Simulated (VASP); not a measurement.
# MgV2O6 (MgV2O6 (C2/m)) (C2/m) in VASP: single point with PBEsol

Aim: the single point of MgV2O6 (MgV2O6 (C2/m)) with PBEsol.

Everything below comes from runs of VASP 6.6.1. Logs are shortened: lines on timing, memory, paths and dates and some standing lists are left out, and cuts for length are marked.

### Step 1. The cell of the first run

The structure is monoclinic, space group C2/m (No. 12). The conventional cell has a = 9.871 Å, b = 3.468 Å, c = 6.990 Å, α = 90.00°, β = 98.40°, γ = 90.00°. Mg (site symmetry 2/m) has 6 O at 2.03 to 2.19 Å within 2.7 Å. V (site symmetry m) has 5 O at 1.63 to 2.05 Å within 2.2 Å. O (site symmetry m) has 3 V at 1.85 to 2.05 Å and 2 O at 2.30 Å within 2.5 Å. O (site symmetry m) has 1 V at 1.63 Å and 1 Mg at 2.03 Å within 2.2 Å. Within 2.2 Å of O (site symmetry m) lie 1 V at 1.68 Å and 2 Mg at 2.19 Å.

### Step 2. Single point, PBEsol

The input, INCAR:

```
SYSTEM = MgV2O6
PREC = Accurate ; ENCUT = 520
EDIFF = 1E-6 ; ISMEAR = -1
SIGMA = 0.01 ; LREAL = Auto
LASPH = .True. ; NELM = 80
ALGO = Normal ; ISIF = 2
LWAVE = .False. ; LCHARG = .False.
GGA = PS ; NBANDS = 152
```

The input, KPOINTS:

```
Automatic mesh
0
Gamma
  1 1 1
  0.25 0.25 0.25
```

The input, POSCAR:

```
MgV2O6
1.0
   -1.4990738778      3.4675849178      6.8271738635
    8.3482017513      0.0000000000      7.5123439143
    9.8472756290      3.4675849178      0.6851700507
Mg V O
4 8 24
Direct
    0.2500000000      0.2500000000      0.2500000000
    0.2500000000      0.2500000000      0.7500000000
    0.7500000000      0.7500000000      0.2500000000
    0.7500000000      0.7500000000      0.7500000000
    0.0326478472      0.7774846017      0.4673521528
    0.0326478472      0.7774846017      0.9673521528
    0.5326478472      0.2774846017      0.4673521528
    0.5326478472      0.2774846017      0.9673521528
    0.4673521528      0.7225153983      0.0326478472
    0.4673521528      0.7225153983      0.5326478472
    0.9673521528      0.2225153983      0.0326478472
    0.9673521528      0.2225153983      0.5326478472
    0.3354124283      0.5582018933      0.1645875717
    0.3354124283      0.5582018933      0.6645875717
    0.8354124283      0.0582018933      0.1645875717
    0.8354124283      0.0582018933      0.6645875717
    0.1645875717      0.9417981067      0.3354124283
    0.1645875717      0.9417981067      0.8354124283
    0.6645875717      0.4417981067      0.3354124283
    0.6645875717      0.4417981067      0.8354124283
    0.0835835913      0.1951034939      0.4164164087
    0.0835835913      0.1951034939      0.9164164087
    0.5835835913      0.6951034939      0.4164164087
    0.5835835913      0.6951034939      0.9164164087
    0.5052615279      0.1203322076     -0.0052615279
    0.5052615279      0.1203322076      0.4947384721
    1.0052615279      0.6203322076     -0.0052615279
    1.0052615279      0.6203322076      0.4947384721
    0.4164164087      0.3048965061      0.0835835913
    0.4164164087      0.3048965061      0.5835835913
    0.9164164087      0.8048965061      0.0835835913
    0.9164164087      0.8048965061      0.5835835913
   -0.0052615279      0.3796677924      0.5052615279
   -0.0052615279      0.3796677924      1.0052615279
    0.4947384721      0.8796677924      0.5052615279
    0.4947384721      0.8796677924      1.0052615279
```

Potentials or basis: VASP PAW PBE potentials, release 64 (Mg, V_sv, O).

On the command line:

```sh
cat potpaw_PBE.64/Mg/POTCAR potpaw_PBE.64/V_sv/POTCAR potpaw_PBE.64/O/POTCAR > POTCAR
mpirun -np 1 vasp_std > vasp.out
```

OUTCAR:

```text
SYSTEM = MgV2O6
   PREC = Accurate
   ENCUT = 520
   EDIFF = 1E-6
   ISMEAR = -1
   LREAL = Auto
   LASPH = .True.
   NELM = 80
   ISIF = 2
   GGA = PS

 ion  position               nearest neighbor table
   1  0.250  0.250  0.250-  21 2.03  29 2.03  26 2.19  34 2.19  27 2.19  35 2.19   4 3.47   4 3.47

   2  0.250  0.250  0.750-  22 2.03  30 2.03  25 2.19  33 2.19  28 2.19  36 2.19   3 3.47   3 3.47

   3  0.750  0.750  0.250-  23 2.03  31 2.03  28 2.19  36 2.19  33 2.19  25 2.19   2 3.47   2 3.47

   4  0.750  0.750  0.750-  24 2.03  32 2.03  27 2.19  35 2.19  34 2.19  26 2.19   1 3.47   1 3.47

   5  0.033  0.777  0.467-  32 1.63  28 1.68  14 1.85  15 1.85  17 2.05
   6  0.033  0.777  0.967-  31 1.63  27 1.68  13 1.85  16 1.85  18 2.05
   7  0.533  0.277  0.467-  30 1.63  26 1.68  16 1.85  13 1.85  19 2.05
   8  0.533  0.277  0.967-  29 1.63  25 1.68  15 1.85  14 1.85  20 2.05
   9  0.467  0.723  0.033-  24 1.63  36 1.68  18 1.85  19 1.85  13 2.05
  10  0.467  0.723  0.533-  23 1.63  35 1.68  17 1.85  20 1.85  14 2.05
  11  0.967  0.223  0.033-  22 1.63  34 1.68  20 1.85  17 1.85  15 2.05
  12  0.967  0.223  0.533-  21 1.63  33 1.68  19 1.85  18 1.85  16 2.05
  13  0.335  0.558  0.165-   6 1.85   7 1.85   9 2.05
  14  0.335  0.558  0.665-   5 1.85   8 1.85  10 2.05
  15  0.835  0.058  0.165-   8 1.85   5 1.85  11 2.05
  16  0.835  0.058  0.665-   7 1.85   6 1.85  12 2.05
  17  0.165  0.942  0.335-  10 1.85  11 1.85   5 2.05
  18  0.165  0.942  0.835-   9 1.85  12 1.85   6 2.05
  19  0.665  0.442  0.335-  12 1.85   9 1.85   7 2.05
  20  0.665  0.442  0.835-  11 1.85  10 1.85   8 2.05
  21  0.084  0.195  0.416-  12 1.63   1 2.03
  22  0.084  0.195  0.916-  11 1.63   2 2.03
  23  0.584  0.695  0.416-  10 1.63   3 2.03
  24  0.584  0.695  0.916-   9 1.63   4 2.03
  25  0.505  0.120  0.995-   8 1.68   2 2.19   3 2.19
  26  0.505  0.120  0.495-   7 1.68   1 2.19   4 2.19
  27  0.005  0.620  0.995-   6 1.68   4 2.19   1 2.19
  28  0.005  0.620  0.495-   5 1.68   3 2.19   2 2.19
  29  0.416  0.305  0.084-   8 1.63   1 2.03
  30  0.416  0.305  0.584-   7 1.63   2 2.03
  31  0.916  0.805  0.084-   6 1.63   3 2.03
  32  0.916  0.805  0.584-   5 1.63   4 2.03
  33  0.995  0.380  0.505-  12 1.68   2 2.19   3 2.19
  34  0.995  0.380  0.005-  11 1.68   1 2.19   4 2.19
  35  0.495  0.880  0.505-  10 1.68   4 2.19   1 2.19
  36  0.495  0.880  0.005-   9 1.68   3 2.19   2 2.19

  LATTYP: Found a base centered monoclinic cell.
 ALAT       =    13.9796316767
 B/A-ratio  =     0.4960910270
 C/A-ratio  =     0.8033589804
 COS(beta)  =    -0.4939283646

  Lattice vectors:

 A1 = (   1.4990738778,  -3.4675849178,  -6.8271738635)
 A2 = (   1.4990738777,   3.4675849178,  -6.8271738636)
 A3 = (   8.3482017513,   0.0000000000,   7.5123439143)

Analysis of symmetry for initial positions (statically):
=====================================================================
 Subroutine PRICEL returns following result:

  LATTYP: Found a base centered monoclinic cell.
 ALAT       =     9.8710837963
 B/A-ratio  =     0.3512871524
 C/A-ratio  =     0.7081102727
 COS(beta)  =    -0.1461514290

  Lattice vectors:

 A1 = (   4.9236378146,  -1.7337924589,   0.3425850254)
 A2 = (   4.9236378145,   1.7337924589,   0.3425850253)
 A3 = (  -1.4990738778,   0.0000000000,   6.8271738635)

   4 primitive cells build up your supercell.

 Routine SETGRP: Setting up the symmetry group for a
 base centered monoclinic supercell.

 Subroutine GETGRP returns: Found  4 space group operations
 (whereof  4 operations were pure point group operations)
 out of a pool of  4 trial point group operations.

The static configuration has the point symmetry C_2h.

Analysis of symmetry for dynamics (positions and initial velocities):
=====================================================================
 Subroutine PRICEL returns following result:

  LATTYP: Found a base centered monoclinic cell.
 ALAT       =     9.8710837963
 B/A-ratio  =     0.3512871524
 C/A-ratio  =     0.7081102727
 COS(beta)  =    -0.1461514290

  Lattice vectors:

 A1 = (   4.9236378146,  -1.7337924589,   0.3425850254)
 A2 = (   4.9236378145,   1.7337924589,   0.3425850253)
 A3 = (  -1.4990738778,   0.0000000000,   6.8271738635)

   4 primitive cells build up your supercell.

 Routine SETGRP: Setting up the symmetry group for a
 base centered monoclinic supercell.

 Subroutine GETGRP returns: Found  4 space group operations
 (whereof  4 operations were pure point group operations)
 out of a pool of  4 trial point group operations.

The dynamic configuration has the point symmetry C_2h.

 Subroutine INISYM returns: Found  4 space group operations
 (whereof  4 operations are pure point group operations),
 and found     4 'primitive' translations

----------------------------------------------------------------------------------------

                                     Primitive cell

  volume of cell :     118.3421

  direct lattice vectors                    reciprocal lattice vectors
     4.923637815 -1.733792459  0.342585025     0.100022790 -0.288385151  0.021962463
     4.923637815  1.733792459  0.342585025     0.100022790  0.288385151  0.021962463
    -1.499073878  0.000000000  6.827173864    -0.010038212  0.000000000  0.144269356

  length of vectors
     5.231214975  5.231214975  6.989815838     0.306027619  0.306027619  0.144618162

  position of ions in fractional coordinates (direct lattice)
     0.000000000  0.000000000  0.500000000
     0.744836754  0.744836755  0.810132449
     0.255163246  0.255163246  0.189867551
     0.222789465  0.222789465  0.893614322
     0.777210535  0.777210535  0.106385678
     0.111519903  0.111519903  0.278687085
     0.615070680  0.615070680  0.625593735
     0.888480097  0.888480097  0.721312915
     0.384929320  0.384929320  0.374406265

  ion indices of the primitive-cell ions
   primitive index   ion index
                 1           1
                 2           7
                 3          11
                 4          13
                 5          17
                 6          21
                 7          26
                 8          29
                 9          34

----------------------------------------------------------------------------------------

 KPOINTS: Automatic mesh

Automatic generation of k-mesh.
 Grid dimensions read from file:
 generate k-points for:    1    1    1

 Generating k-lattice:

  Cartesian coordinates                     Fractional coordinates (reciprocal lattice)
    -0.055030501  0.144192575  0.061153447     1.000000000  0.000000000  0.000000000
     0.044992289 -0.144192575  0.083115909     0.000000000  1.000000000 -0.000000000
     0.055030501  0.144192575 -0.061153447     0.000000000  0.000000000  1.000000000

  Length of vectors
     0.166010840  0.172406668  0.166010840

  Shift w.r.t. Gamma in fractional coordinates (k-lattice)
     0.250000000  0.250000000  0.250000000

 Subroutine IBZKPT returns following result:
 ===========================================

 Found      1 irreducible k-points:

 Following reciprocal coordinates:
            Coordinates               Weight
  0.250000  0.250000  0.250000      4.000000
   k-points           NKPTS =      1   k-points in BZ     NKDIM =      1   number of bands    NBANDS=    152
   number of dos      NEDOS =    301   number of ions     NIONS =     36
   total plane-waves  NPLWV = 403200
   dimension x,y,z NGX =    60 NGY =   84 NGZ =   80
   dimension x,y,z NGXF=   120 NGYF=  168 NGZF=  160
   ions per type =               4   8  24
   NGX,Y,Z   is equivalent  to a cutoff of  12.78, 12.43, 12.71 a.u.
   NGXF,Y,Z  is equivalent  to a cutoff of  25.57, 24.87, 25.42 a.u.
 SYSTEM =  MgV2O6
   PREC   = accura    normal or accurate (medium, high low for compatibility)
   ISTART =      0    job   : 0-new  1-cont  2-samecut
   ICHARG =      2    charge: 1-file 2-atom 10-const
   ISPIN  =      1    spin polarized calculation?
   LNONCOLLINEAR =      F non collinear calculations
   LSORBIT =      F    spin-orbit coupling
   LASPH  =      T    aspherical Exc in radial PAW
   ENCUT  =  520.0 eV  38.22 Ry    6.18 a.u.  14.51 20.88 19.45*2*pi/ulx,y,z
   NELM   =     80;   NELMIN=  2; NELMDL= -5     # of ELM steps
   EDIFF  = 0.1E-05   stopping-criterion for ELM
   LREAL  =      T    real-space projection
   EDIFFG = 0.1E-04   stopping-criterion for IOM
   NSW    =      0    number of steps for IOM
   IBRION =     -1    ionic relax: 0-MD 1-quasi-New 2-CG
   NFREE  =      0    steps in history (QN), initial steepest desc. (CG)
   ISIF   =      2    stress and relaxation
   ISYM   =      2    0-nonsym 1-usesym 2-fastsym
   POTIM  = 0.5000    time-step for ionic-motion
   TEBEG  =    0.0;   TEEND  =   0.0 temperature during run
   PSTRESS=    0.0 pullay stress
   NELECT =     256.0000    total number of electrons
   NUPDOWN=      -1.0000    fix difference up-down
   EMIN   =  10.00;   EMAX   =-10.00  energy-range for DOS
   EFERMI =   0.00;   METHOD = LEGACY
   ISMEAR =    -1;   SIGMA  =   0.01  broadening in eV -4-tet -1-fermi 0-gaus
   EFERMI_NEDOS =   21; number of points for ismear=-14 and -15
   IALGO  =     38    algorithm
   IMIX   =      4    mixing-type and parameters
     AMIX     =   0.40;   BMIX     =  1.00
     AMIX_MAG =   1.60;   BMIX_MAG =  1.00
  volume/ion in A,a.u.               =      13.15        88.73
  Fermi-wavevector in a.u.,A,eV,Ry     =   1.333793  2.520503 24.204818  1.779004
  Thomas-Fermi vector in A             =   2.462624
   LORBIT       =      0    0 simple, 1 ext, 2 COOP (PROOUT), +10 PAW based schemes
   GGA     = PS    functional components
   LHFCALC =     F    Hartree Fock is set to
   AEXX    =    0.0000 exact exchange contribution
   IVDW    =     0    specifies the selected vdW correction
   LEPSILON=     F    determine dielectric tensor
   LRPA    =     F    only Hartree local field effects (RPA)
 non-spin polarized calculation
  energy-cutoff  :      520.00
  volume of cell :      473.37
 maximum number of plane-waves:     12758
 NGX is ok and might be reduce to    60
   NGX = 29   NGY = 41   NGZ = 39

 number of electron     255.9999996 magnetization

 Free energy of the ion-electron system (eV)
  ---------------------------------------------------
  ext. energy  EPLUGINS =         0.00000000
  ---------------------------------------------------
  free energy    TOTEN  =      -298.38150085 eV

  energy without entropy =     -298.38150085  energy(sigma->0) =     -298.38150085

 E-fermi :   0.9912     XC(G=0):  -9.6409

 val. band max:        0.5860489740   @ k =   0.2500   0.2500   0.2500
 cond. band min:       3.3672676498   @ k =   0.2500   0.2500   0.2500
 fundamental gap:      2.7812186758
 Fermi energy:         0.9912442529

 k-point     1 :       0.2500    0.2500    0.2500
  band No.  band energies     occupation
      1     -62.9784      2.00000
      2     -62.9784      2.00000
      3     -62.9732      2.00000
      4     -62.9732      2.00000
      5     -62.9693      2.00000
      6     -62.9692      2.00000
[... 132 lines left out ...]
    139       4.3669      0.00000
    140       4.4220      0.00000
 [bands above 140 left out]

------------------------ aborting loop because EDIFF is reached ----------------------------------------

  FORCE on cell =-STRESS in cart. coord.  units (eV):
  Direction    XX          YY          ZZ          XY          YZ          ZX
  --------------------------------------------------------------------------------------
  -------------------------------------------------------------------------------------
  Total        3.4960457      0.6979942      1.1051202     -0.0000000     -0.0000000      0.4862459
  in kB       11.8328290      2.3624537      3.7404255     -0.0000000     -0.0000000      1.6457636
  external PRESSURE =       5.9785694 kB  Pullay stress =       0.0000000 kB

 VOLUME and BASIS-vectors are now :
 -----------------------------------------------------------------------------
  energy-cutoff  :      520.00
  volume of cell :      473.37
      direct lattice vectors                 reciprocal lattice vectors
    -1.499073878  3.467584918  6.827173863    -0.055030501  0.144192575  0.061153447
     8.348201751  0.000000000  7.512343914     0.044992289 -0.144192575  0.083115909
     9.847275629  3.467584918  0.685170051     0.055030501  0.144192575 -0.061153447

 POSITION                                       TOTAL-FORCE (eV/Angst)
 -----------------------------------------------------------------------------------
      4.17410      1.73379      3.75617         0.000000     -0.000000      0.000000
      9.09774      3.46758      4.09876        -0.000000      0.000000      0.000000
      7.59866      3.46758     10.92593         0.000000      0.000000      0.000000
     12.52230      5.20138     11.26852         0.000000     -0.000000      0.000000
     11.04380      1.73379      6.38384        -0.106092     -0.000000      0.206275
     15.96744      3.46758      6.72642        -0.106092     -0.000000      0.206275
[... 28 lines left out ...]
     11.57744      3.46758     10.33222         0.122896     -0.000000      0.179574
      6.65381      1.73379      9.98964         0.122896     -0.000000      0.179574
 -----------------------------------------------------------------------------------
    total drift:                                0.000000      0.000000      0.000000

  FREE ENERGIE OF THE ION-ELECTRON SYSTEM (eV)
  ---------------------------------------------------
  free  energy   TOTEN  =      -298.3815008523 eV

  energy  without entropy=     -298.3815008523  energy(sigma->0) =     -298.38150085
```

It took 3.3 min on 1 thread of Intel Xeon 6975P-C (Granite Rapids), shared host; peak memory 0.77 GiB.

Results:

```yaml
Free_energy: -298.3815 eV
Pressure: 0.6 GPa
Largest_force: 0.303 eV/Å
Band_gap_on_the_k_mesh: 2.78 eV
```

Forces in eV/Å, atoms in the order of the input:
```
Mg   0.000  0.000  0.000
Mg   0.000  0.000  0.000
Mg   0.000  0.000  0.000
Mg   0.000  0.000  0.000
V   -0.106  0.000  0.206
V   -0.106  0.000  0.206
V   -0.106  0.000  0.206
V   -0.106  0.000  0.206
V    0.106  0.000 -0.206
V    0.106  0.000 -0.206
V    0.106  0.000 -0.206
V    0.106  0.000 -0.206
O   -0.032  0.000  0.003
O   -0.032  0.000  0.003
O   -0.032  0.000  0.003
O   -0.032  0.000  0.003
O    0.032  0.000 -0.003
O    0.032  0.000 -0.003
O    0.032  0.000 -0.003
O    0.032  0.000 -0.003
O   -0.282  0.000  0.110
O   -0.282  0.000  0.110
O   -0.282  0.000  0.110
O   -0.282  0.000  0.110
O   -0.123  0.000 -0.180
O   -0.123  0.000 -0.180
O   -0.123  0.000 -0.180
O   -0.123  0.000 -0.180
O    0.282  0.000 -0.110
O    0.282  0.000 -0.110
O    0.282  0.000 -0.110
O    0.282  0.000 -0.110
O    0.123  0.000  0.180
O    0.123  0.000  0.180
O    0.123  0.000  0.180
O    0.123  0.000  0.180
```

Stress tensor (GPa, compression positive):
```
1.18 0.00 0.16
0.00 0.24 0.00
0.16 0.00 0.37
```

Caveat: the k points lie up to 1.08 Å⁻¹ apart; the PAW data sets were made with another functional, which shifts forces and pressure a little.
